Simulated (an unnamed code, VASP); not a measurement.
# Te (Tellurium): VASP beside the unnamed code, part 2 of 2

Wanted: the spread between two codes on one cell, functional and k mesh. The cell is taken from a series of runs on this material, whose earlier steps may have relaxed, scaled, displaced or heated it; both programs get it as it stands.

VASP 6.6.1 and the unnamed code.

So far: The structure; VASP: zone-centre phonons, PBEsol.

### Step 3. The unnamed code: zone-centre phonons, PBEsol

Level of this step: the unnamed code beside VASP: Kohn-Sham DFT, plane waves, PBEsol (unnamed code).

The unnamed code runs on its PAW soft_1 files.

The same cell, functional, mesh and smearing now go to the unnamed code, which takes its cutoff from its data sets.

Input file input.yaml:

```yaml
crystal:
  lattice:
    - [4.2752019532, 0.0, 0.0]
    - [-2.1376009765, 3.7024334978, 0.0]
    - [0.0, 0.0, 6.0781428944]
  atoms:
    - { symbol: Te, position: [0.2828399518, -6.78e-07, 0.3333342622] }
    - { symbol: Te, position: [-6.78e-07, 0.2828399518, 0.6666657378] }
    - { symbol: Te, position: [0.7171607262, 0.7171607262, 0.0] }
kpoints:
  mp_grid: { grid: [12, 12, 8] }
hamiltonian:
  xc: pbesol
  pseudopotentials: { kind: paw, paw: { folder: soft_1 }, xc_functional: pbe }
scf:
  occupations: { method: methfessel_paxton, width: 0.2 }
output:
  eigenvalues: true
phonons:
  method: dfpt
```

Launch:

```
dft run input.yaml --threads 4 --pin off --max-ram 10240MiB --backend cpu --events-out ev --progress --plain --runs-dir out
```

Numbers of over 12 decimals in the logs are rounded to 6 here.

The log of the run:

```text
Warning: the atoms were moved onto the symmetric positions of the space group found under crystal.symmetry.tolerance 1.0e-5 (fractional; no operation is sought that the atoms, as they stand in a round, miss by more than twice it, and no atom is moved by as much as it), and the run uses the moved positions. Before a round's move an operation carried an atom to 1.24e-5 Å from where it should land, the largest such dist [...]
zone centre: on kpoints.mp_grid the ground state, and the responses unless they are solved on pairs of k-points, stand on 320 of the mesh's 1152 k-points, reduced under 2 symmetry operations, with k and −k counted as one. Each operation leaves every solved displacement unchanged or reverses it
Engine: dft, x86_64-unknown-linux-gnu
Pseudopotentials: kind: paw
Pseudopotential: Te, paw, valence charge 16, recommended cutoff 420 eV (normal), soft_1/Te.paw
Functional definition: PBEsol
  exchange = pbesol_x
  correlation = pbesol_c
Crystal: 3 atoms, lattice volume = 96.209 Å³
Basis set: ecut = 420 eV, 1875 PW (Γ), exchange–correlation on 60×60×90 points (8 copies of the dense FFT grid, shifted against one another)
Bands: 29, of which v1, the nominal top of the filled ones, is band 24 counted from 1 (23 counted from 0)
Symmetry: 6 space group operations
k-points: 320 of 1152 (irreducible under 2 space group operations, time reversal used)
Non-local potential: Te, projectors of the file, l = 0: 2, l = 1: 2, l = 2: 2, l = 3: 1
PAW form: soft (Blöchl's): semilocal exchange-correlation on the pseudo side does not see the compensation charge
PAW frozen core: Te, regenerated for the run's functional, and the local potential with it (the file was generated under x = pbe(κ = 0.804, μ = 0.219515), c = pbe(β = 0.066725))
PAW one-centre angular grid: Te, 590 points (default); XC on 64 Gauss nodes
Initial density: superposition of atomic densities (chi_scale 0.1, normalization cell)
Initial wavefunctions: pseudopotential atomic-orbital guess
Functional: x = pbesol(κ = 0.804, μ = 0.123457), c = pbesol(β = 0.046)
SCF iter   1: F=—  HF=-20704.822421 eV  |F-HF|=—  |Δ(HF+E_count)|=         —  Δρ=1.42e-2  dr2=1.43e-1  ethr=3.10e-3  ⟨swp⟩=8.6  Hψ=45722  notcnv=0
preconditioner: auto → Resta (q_TF=auto, 2.430 Å⁻¹)  ε∞=4.4  [insulator: Δε(μ)=0.308 eV  Ē_g=8.681 eV  σ=0.200 eV  W_gap=0.95  n_scr=22 (ndim 8)  ℏωp=16.1 eV  f_vac=0.002  D(μ)=-0.05/eV (n_scr^D=0)  ε∞_Penn≈4.4]
SCF iter   2: F=—  HF=-20704.802277 eV  |F-HF|=—  |Δ(HF+E_count)|=   2.01e-2  S|Δr|=    0.00e0  Δρ=8.23e-3  dr2=4.69e-2  ethr=2.98e-4  ⟨swp⟩=1.0  Hψ=11848  notcnv=0
SCF iter   3: F=—  HF=-20704.794745 eV  |F-HF|=—  |Δ(HF+E_count)|=   7.53e-3  S|Δr|=    0.00e0  Δρ=6.45e-4  dr2=3.33e-4  ethr=9.78e-5  ⟨swp⟩=2.0  Hψ=13080  notcnv=0
SCF iter   4: F=—  HF=-20704.794871 eV  |F-HF|=—  |Δ(HF+E_count)|=   1.26e-4  S|Δr|=    0.00e0  Δρ=2.04e-4  dr2=3.82e-5  ethr=6.93e-7  ⟨swp⟩=2.0  Hψ=16896  notcnv=0
SCF iter   5: F=—  HF=-20704.794885 eV  |F-HF|=—  |Δ(HF+E_count)|=   1.37e-5  S|Δr|=    0.00e0  Δρ=7.13e-5  dr2=6.37e-6  ethr=7.96e-8  ⟨swp⟩=2.0  Hψ=16712  notcnv=0
SCF iter   6: F=—  HF=-20704.794888 eV  |F-HF|=—  |Δ(HF+E_count)|=   3.28e-6  S|Δr|=    0.00e0  Δρ=1.57e-5  dr2=3.10e-7  ethr=1.33e-8  ⟨swp⟩=3.0  Hψ=17973  notcnv=0
SCF iter   7: F=—  HF=-20704.794888 eV  |F-HF|=—  |Δ(HF+E_count)|=   1.69e-7  S|Δr|=    0.00e0  Δρ=2.51e-6  dr2=6.31e-9  ethr=6.46e-10  ⟨swp⟩=2.0  Hψ=12084  notcnv=0
SCF iter   8: F=—  HF=-20704.794888 eV  |F-HF|=—  |Δ(HF+E_count)|=   7.92e-9  S|Δr|=    0.00e0  Δρ=7.02e-7  dr2=3.66e-10  ethr=1.31e-11  ⟨swp⟩=2.0  Hψ=16951  notcnv=0
SCF iter   9: F=—  HF=-20704.794888 eV  |F-HF|=—  |Δ(HF+E_count)|=  1.49e-10  S|Δr|=    0.00e0  Δρ=2.03e-7  dr2=2.97e-11  ethr=1.00e-12  ⟨swp⟩=2.0  Hψ=16927  notcnv=0
SCF iter  10: F=-20704.794888 eV  HF=-20704.794888 eV  |F-HF|=7.28e-12  |Δ(HF+E_count)|=  7.28e-12  S|Δr|=    0.00e0  Δρ=6.34e-8  dr2=2.47e-12  ethr=1.00e-12  ⟨swp⟩=9.6  Hψ=52206  notcnv=0
SCF 1 converged in 10 iterations: F = -20704.794888 eV  dr2 = 2.47e-12
  greatest PAW one-centre occupation: 0.998 electrons in one spin orbital (limit 2), on the Te atom at site 1 (counted from 0), in its partial waves of l = 2
DFPT response loops at Γ: preconditioner auto → Kerker (q_TF=auto, 2.430 Å⁻¹) (partly filled bands, converged f_vac=0.008); β = 1.00, the filter's whole step (`scf.mixing.beta` (0.50) is not read by the response loops under this deck's `scf.mixing.preconditioner`; to damp them name `kerker` or `kerker_dos`, under which they read `scf.mixing.beta`, and type it under 1.00, their step now; both keys bind the ground state too); Broyden in place of MSR1
SCF converged after 10 iterations
Stability not checked: this state was not tested for a lower state beside it, because cold or Methfessel-Paxton smearing, or corrected tetrahedra, fill the levels in a way that the test cannot read (fill_not_monotonic; see scf.lower_state_search)
Free energy (F): -20704.794888 eV
Harris-Foulkes:  -20704.794888 eV  (|F-HF|=7.28e-12)
Internal energy: -20704.798146 eV  (E = F + TS)
E sigma→0 (E₀):  -20704.795702 eV
Entropy (-TS):   0.003258 eV (1.086 meV/atom)
Fermi energy:    9.538547 eV
Step filling:    the computed levels leave a gap of 0.0000 eV = 0.0 smearing widths at the electron count; against every level under it full and every level over it empty, smearing changes F+E_penalty+E_count by +0.313 meV and its σ→0 estimate by -0.502 meV
--- Per-component energies (eV) ---
  E_band       = -766.723127
  E_kinetic    = 516.466546
  E_local      = -4723.267516  (includes V_loc(G=0)·N_el)
  E_nonlocal   = 200.598191
  E_hartree    = 2361.321551
  E_xc         = -365.880616
  E_vxc        = -307.100767  (∫ρ·V_xc dr)
  E_paw        = -13773.453342  (= ΣΔE_a)
  E_vpaw       = -1176.062892  (= ΣTr[D̂ρ^β])
  E_aug_tail   = 0.000253  (compensation charges beyond the density's cutoff)
  E_ewald      = -4921.707645
  E_core_change = 1.124434  (= ΣΔE_core)
  E_smearing   = 0.003258  (= −TS)
  E_closure    = -0.000000  (closes the sum)
  Σ components = -20704.794888   (vs F -20704.794888, Δ=0.00e0)
--- Band table (eV; the first three rows and the last of 320) ---
  k-point 0: bands = [... 20 lower, 6.9734, 7.8364, 7.8364, 8.5063, 10.4920, 10.4920, 11.3183, 14.2861, ... 1 higher]
  k-point 1: bands = [... 20 lower, 7.1685, 7.9071, 7.9975, 8.5300, 10.3758, 10.3927, 11.1530, 13.8506, ... 1 higher]
  k-point 2: bands = [... 20 lower, 7.1551, 8.0752, 8.3304, 8.5995, 10.1215, 10.1594, 10.7579, 13.4671, ... 1 higher]
  k-point 319: bands = [... 20 lower, 4.8466, 7.9264, 8.2571, 9.2335, 10.0682, 10.9414, 11.0491, 14.4876, ... 1 higher]
--- Phonons (Γ-DFPT): 3 representative perturbations + reference, on 320 of 1152 k-points (Σ response iterations 9) ---
  k mesh reduced under 2 symmetry operations, with k and −k counted as one. Each operation leaves every solved displacement unchanged or reverses it
  ASR residual: 3.153e-5 → 0.000e0 eV/Å²; symmetrization residual: 2.669e-6 eV/Å²
  ASR residual per site (eV/Å²): 3.15e-5 3.15e-5 3.15e-5
  Γ frequencies (cm⁻¹): 0.00 0.00 0.00 78.65 78.65 85.92 96.33 122.83 122.83
  non-analytic LO–TO correction: not included (Born effective charges unavailable; polar crystals: no LO–TO splitting at Γ)
```

The job ended after 4 min (4 threads of Intel Xeon at 2.50GHz (Skylake/Cascade Lake), shared host; peak memory 2.6 GiB).

In the SCF lines HF is the Harris–Foulkes energy and dr2 the Hartree energy of the density residual, in eV; the loop may stop once dr2 is under the threshold and the program's other checks hold. Hψ counts applications of the Hamiltonian.

### Step 4. Side by side

Known differences besides the potentials themselves: the data sets hold 48 valence electrons in the unnamed code (on its PAW soft_1 files) and 18 in VASP; the cutoff is 420 eV in the unnamed code and 500 eV in VASP; the unnamed code makes its cores anew for this functional, VASP keeps those of its PBE data sets. Total energies have different zeros and are not compared.

Both answers:

| quantity | unnamed code | VASP | difference |
| --- | --- | --- | --- |
| optical mode 1 to 2 (cm⁻¹) | 78.7 | 78.6 | +0.13 % |
| optical mode 3 (cm⁻¹) | 85.9 | 86.2 | -0.31 % |
| optical mode 4 (cm⁻¹) | 96.3 | 97.3 | -1.01 % |
| optical mode 5 to 6 (cm⁻¹) | 122.8 | 123.6 | -0.66 % |

Modes are paired by rising frequency, not by their patterns, so a pair may set unlike modes beside each other; they are those without the splitting of longitudinal modes.

### Step 5. Outcome

```yaml
r_m_s_difference_of_the_optical_zone_centre_modes_each_program_s_sorted_by_frequency_zone_centre_phonons_pbesol: 0.63 cm⁻¹
difference_in_optical_mode_4_zone_centre_phonons_pbesol: -1.0 %
```

What this shows: The r.m.s. difference of the optical zone-centre modes, each program's sorted by frequency is 0.63 cm⁻¹ (zone-centre phonons, PBEsol). The data sets hold unlike numbers of valence electrons (48 in the unnamed code and 18 in VASP), so part of the differences may come from the potentials. Among the rows given in per cent, the largest difference of the zone-centre phonons, PBEsol pair is in optical mode 4, -1.0 %. How closely two codes agree says nothing of how well the functional describes the real material.

[Lines on the potential files, build, host, timing and source positions are cut from VASP's logs without a mark.]

[Logs are printed without paths, hosts, clocks, repeated set-up lines and the standing remarks that a program may print on its own settings, such as how far it seeks lower states.]

[Hosts, paths, dates, database ids (printed as entryN), source tags and the programs' standing remarks are cut or masked in the printed files.]

[VASP runs that did not converge can be left out without a line of their own.]
